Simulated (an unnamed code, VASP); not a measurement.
## SiC in two plane-wave programs

Aim: how closely do two programs agree when they are given the same cell, functional and k mesh?

Method: plane waves, with VASP 6.6.1 beside it; single point at r2SCAN, in the unnamed code.

**1. Starting point**

The cell holds 72 atoms: 36 Si and 36 C. Its edges and angles: a = 9.227 Å, b = 9.227 Å, c = 10.071 Å, α = 90.0°, β = 90.0°, γ = 120.0°. It derives from SiC, repeated 3×3×1. Nearest the centre at fractional (0.000, 0.000, 0.188): Si1 at 0.00 Å, C57 at 1.88 Å, C55 at 1.88 Å, C63 at 1.88 Å, C37 at 1.89 Å, Si2 at 3.08 Å, Si3 at 3.08 Å, Si4 at 3.08 Å.

**2. VASP: single point, r2SCAN**

A single point gives forces, pressure and levels at one fixed geometry, so differences don't come from the geometry; what else differs is listed under the comparison.

Lines of VASP's logs that name or quote its potential files are left out.

Input file INCAR:

```
SYSTEM = SiC
PREC = Accurate
ENCUT = 400
EDIFF = 1E-05
NELM = 100
ISMEAR = 0
SIGMA = 0.05
LREAL = Auto
ALGO = Normal
METAGGA = R2SCAN
LASPH = .TRUE.
NBANDS = 200
LWAVE = .FALSE.
LCHARG = .FALSE.
NCORE = 8
ICORELEVEL = 1
```

Input file POSCAR:

```
SiC
1.0
    9.2270824491      0.0000000000      0.0000000000
   -4.6135412244      7.9908878037      0.0000000000
    0.0000000000      0.0000000000     10.0706464800
Si Si C
1 35 36
Direct
    0.0000000000      0.0000000000      0.1878943800
    0.0000000000      0.3333333333      0.1878943800
    0.0000000000      0.6666666667      0.1878943800
    0.3333333333      0.0000000000      0.1878943800
    0.3333333333      0.3333333333      0.1878943800
    0.3333333333      0.6666666667      0.1878943800
    0.6666666667      0.0000000000      0.1878943800
    0.6666666667      0.3333333333      0.1878943800
    0.6666666667      0.6666666667      0.1878943800
    0.0000000000      0.0000000000      0.6878943800
    0.0000000000      0.3333333333      0.6878943800
    0.0000000000      0.6666666667      0.6878943800
    0.3333333333      0.0000000000      0.6878943800
    0.3333333333      0.3333333333      0.6878943800
    0.3333333333      0.6666666667      0.6878943800
    0.6666666667      0.0000000000      0.6878943800
    0.6666666667      0.3333333333      0.6878943800
    0.6666666667      0.6666666667      0.6878943800
    0.1111111111      0.2222222222      0.4378419800
    0.1111111111      0.5555555556      0.4378419800
    0.1111111111      0.8888888889      0.4378419800
    0.4444444444      0.2222222222      0.4378419800
    0.4444444444      0.5555555556      0.4378419800
    0.4444444444      0.8888888889      0.4378419800
    0.7777777778      0.2222222222      0.4378419800
    0.7777777778      0.5555555556      0.4378419800
    0.7777777778      0.8888888889      0.4378419800
    0.2222222222      0.1111111111      0.9378419800
    0.2222222222      0.4444444444      0.9378419800
    0.2222222222      0.7777777778      0.9378419800
    0.5555555556      0.1111111111      0.9378419800
    0.5555555556      0.4444444444      0.9378419800
    0.5555555556      0.7777777778      0.9378419800
    0.8888888889      0.1111111111      0.9378419800
    0.8888888889      0.4444444444      0.9378419800
    0.8888888889      0.7777777778      0.9378419800
    0.0000000000      0.0000000000      0.0004600500
    0.0000000000      0.3333333333      0.0004600500
    0.0000000000      0.6666666667      0.0004600500
    0.3333333333      0.0000000000      0.0004600500
    0.3333333333      0.3333333333      0.0004600500
    0.3333333333      0.6666666667      0.0004600500
    0.6666666667      0.0000000000      0.0004600500
    0.6666666667      0.3333333333      0.0004600500
    0.6666666667      0.6666666667      0.0004600500
    0.0000000000      0.0000000000      0.5004600500
    0.0000000000      0.3333333333      0.5004600500
    0.0000000000      0.6666666667      0.5004600500
    0.3333333333      0.0000000000      0.5004600500
    0.3333333333      0.3333333333      0.5004600500
    0.3333333333      0.6666666667      0.5004600500
    0.6666666667      0.0000000000      0.5004600500
    0.6666666667      0.3333333333      0.5004600500
    0.6666666667      0.6666666667      0.5004600500
    0.1111111111      0.2222222222      0.2498025900
    0.1111111111      0.5555555556      0.2498025900
    0.1111111111      0.8888888889      0.2498025900
    0.4444444444      0.2222222222      0.2498025900
    0.4444444444      0.5555555556      0.2498025900
    0.4444444444      0.8888888889      0.2498025900
    0.7777777778      0.2222222222      0.2498025900
    0.7777777778      0.5555555556      0.2498025900
    0.7777777778      0.8888888889      0.2498025900
    0.2222222222      0.1111111111      0.7498025900
    0.2222222222      0.4444444444      0.7498025900
    0.2222222222      0.7777777778      0.7498025900
    0.5555555556      0.1111111111      0.7498025900
    0.5555555556      0.4444444444      0.7498025900
    0.5555555556      0.7777777778      0.7498025900
    0.8888888889      0.1111111111      0.7498025900
    0.8888888889      0.4444444444      0.7498025900
    0.8888888889      0.7777777778      0.7498025900
```

Input file KPOINTS:

```
Automatic mesh
0
Gamma
2 2 2
0 0 0
```

Potentials, in the order of the species: Si, Si and C (PBE family, release 64).

Launch:

```bash
$ mpirun -np 8 vasp_std
```

Numbers of over 12 decimals in the logs are rounded to 6 here.

Output:

```text
[banner, memory and clock lines left out]
running    8 mpi-ranks, on    1 nodes
[...]
|                                                                             |
|           W    W    AA    RRRRR   N    N  II  N    N   GGGG   !!!           |
|           W    W   A  A   R    R  NN   N  II  NN   N  G    G  !!!           |
|           W    W  A    A  R    R  N N  N  II  N N  N  G       !!!           |
|           W WW W  AAAAAA  RRRRR   N  N N  II  N  N N  G  GGG   !            |
|           WW  WW  A    A  R   R   N   NN  II  N   NN  G    G                |
|           W    W  A    A  R    R  N    N  II  N    N   GGGG   !!!           |
|                                                                             |
|     For optimal performance we recommend to set                             |
|       NCORE = 2 up to number-of-cores-per-socket                            |
|     NCORE specifies how many cores store one orbital (NPAR=cpu/NCORE).      |
|     This setting can greatly improve the performance of VASP for DFT.       |
[...]
|               ----> ADVICE to this user running VASP <----                  |
|                                                                             |
|     You enforced a specific xc type in the INCAR file but a different       |
|     [... a line on the potential file left out ...]
|     I HOPE YOU KNOW WHAT YOU ARE DOING!                                     |
|                                                                             |

 LDA part: xc-table for (None), standard interpolation
 POSCAR, INCAR and KPOINTS ok, starting setup
[...]
entering main loop
       N       E                     dE             d eps       ncg     rms          rms(c)
DAV:   1     0.554475398858E+03    0.55448E+03   -0.11536E+05  1600   0.109E+03
DAV:   2    -0.718807413898E+03   -0.12733E+04   -0.11986E+04  1968   0.220E+02
DAV:   3    -0.802093591945E+03   -0.83286E+02   -0.82493E+02  1968   0.536E+01
DAV:   4    -0.803719937445E+03   -0.16263E+01   -0.16202E+01  1968   0.816E+00
[...]
DAV:  10    -0.695915425811E+03   -0.16784E-02   -0.38649E-03  1920   0.122E-01    0.162E-01
DAV:  11    -0.695915596456E+03   -0.17064E-03   -0.62745E-04  1832   0.575E-02    0.319E-02
DAV:  12    -0.695915603782E+03   -0.73267E-05   -0.41949E-05  1832   0.139E-02
   1 F= -.69591560E+03 E0= -.69591560E+03  d E =-.209816E-13
```

From OUTCAR (step 2):

```text
  Total       -3.1880935     -3.1880935     -3.6412154     -0.0000000      0.0000000      0.0000000
  in kB       -6.8789926     -6.8789926     -7.8567000     -0.0000000      0.0000000      0.0000000
  external PRESSURE =      -7.2048951 kB  Pullay stress =       0.0000000 kB

 POSITION                                       TOTAL-FORCE (eV/Angst)
 -----------------------------------------------------------------------------------
      0.00000      0.00000      1.89222         0.000000      0.000000      0.001501
     -1.53785      2.66363      1.89222        -0.000003      0.000009      0.001524
     -3.07569      5.32726      1.89222         0.000007     -0.000007      0.001524
      3.07569      0.00000      1.89222         0.000009     -0.000002      0.001524
      1.53785      2.66363      1.89222         0.000003      0.000009      0.001524
     -0.00000      5.32726      1.89222         0.000000      0.000000      0.001547
      6.15139      0.00000      1.89222        -0.000009     -0.000002      0.001524
      4.61354      2.66363      1.89222         0.000000      0.000000      0.001510
      3.07569      5.32726      1.89222        -0.000007     -0.000007      0.001524
      0.00000      0.00000      6.92754         0.000000      0.000000      0.001512
     -1.53785      2.66363      6.92754         0.000005      0.000012      0.001524
     -3.07569      5.32726      6.92754         0.000013     -0.000001      0.001524
      3.07569      0.00000      6.92754         0.000008     -0.000011      0.001524
      1.53785      2.66363      6.92754        -0.000005      0.000012      0.001524
[...]
-----------------------------------------------------------------------------------
    total drift:                               -0.000003     -0.000005      0.000938

  FREE ENERGIE OF THE ION-ELECTRON SYSTEM (eV)
  ---------------------------------------------------
  free  energy   TOTEN  =      -695.9156037824 eV

  energy  without entropy=     -695.9156037824  energy(sigma->0) =     -695.91560378

[... 2 further parts left out ...]
[key lines of the parts left out:]
E-fermi :   8.3525
```

The gap is read on the k-mesh alone, so it is an upper bound where the band edges lie off the mesh. The PAW data sets were made with PBE, which is usual practice but a small mismatch for other functionals.

[end of part 1 of 2]

[Lines on the potential files, build, host, timing and source positions are cut from VASP's logs without a mark.]

[Logs are printed without paths, hosts, clocks, repeated set-up lines and the standing remarks that a program may print on its own settings, such as how far it seeks lower states.]

[Hosts, paths, dates, database ids (printed as entryN), source tags and the programs' standing remarks are cut or masked in the printed files.]
